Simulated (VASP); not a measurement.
Crystal: SnF3.

```xyz
8
Lattice="0.0000 4.3490 4.3490 4.3490 0.0000 4.3490 4.3490 4.3490 0.0000" Properties=species:S:1:pos:R:3 pbc="T T T"
Sn    4.3490    4.3490    4.3490
Sn    0.0000    0.0000    0.0000
F     4.3490    6.3338    4.3490
F     4.3490    4.3490    2.3642
F     4.3490    2.3642    4.3490
F     6.3338    4.3490    4.3490
F     2.3642    4.3490    4.3490
F     4.3490    4.3490    6.3338
```

The cell comes from a database or a generator and needn't be the stable form of this composition.

* Program: VASP 6.6.1
* Task: relaxation of cell and atoms
* Functional: PBE
* Potentials or basis: VASP PAW PBE potentials, release 64 (Sn_d, F)
* Cutoff: 600 eV
* k mesh: 6 × 6 × 6
* Occupations: gaussian, width 0.02 eV
* Spin: no spin polarisation

At the start: pressure 2.7 GPa; volume 20.56 Å³/atom.

Q: Where does the relaxation end?

A: Over 6 steps the energy falls by 6.3 meV/atom and the volume is 21.26 Å³/atom (+3.4 %); space group Fm-3m (No. 225, to 0.05 Å).

Step by step:
| step | energy change (eV) | largest force (eV/Å) | pressure (GPa) | volume (Å³) |
| --- | --- | --- | --- | --- |
| 1 | 0.0000 | 0.3731 | 2.66 | 164.51 |
| 2 | -0.0238 | 0.3417 | -1.51 | 172.77 |
| 3 | -0.0491 | 0.0673 | 0.13 | 169.21 |
| 4 | -0.0491 | 0.0592 | 0.19 | 169.12 |
| 5 | -0.0502 | 0.0288 | 0.09 | 169.60 |
| 6 | -0.0506 | 0.0004 | 0.02 | 170.06 |

Final structure:
```cif
data_structure
_symmetry_space_group_name_H-M 'P 1'
_symmetry_Int_Tables_number 1
_cell_length_a 6.2187
_cell_length_b 6.2187
_cell_length_c 6.2187
_cell_angle_alpha 60.000
_cell_angle_beta 60.000
_cell_angle_gamma 60.000
_cell_volume 170.06
loop_
_atom_site_label
_atom_site_type_symbol
_atom_site_fract_x
_atom_site_fract_y
_atom_site_fract_z
_atom_site_occupancy
Sn1 Sn 0.50000 0.50000 0.50000 1
Sn2 Sn 0.00000 0.00000 0.00000 1
F1 F 0.72875 0.27125 0.72875 1
F2 F 0.27125 0.27125 0.72875 1
F3 F 0.27125 0.72875 0.27125 1
F4 F 0.27125 0.72875 0.72875 1
F5 F 0.72875 0.27125 0.27125 1
F6 F 0.72875 0.72875 0.27125 1
```

Run time: the PBE cell relaxation behind this (8 atoms in its input) took 9.3 min (wall time) on one MPI rank of Intel Xeon Platinum 8488C (Sapphire Rapids). The command was `mpirun -np 1 vasp_std > vasp.out`. The host was shared with other jobs, which can slow a run.
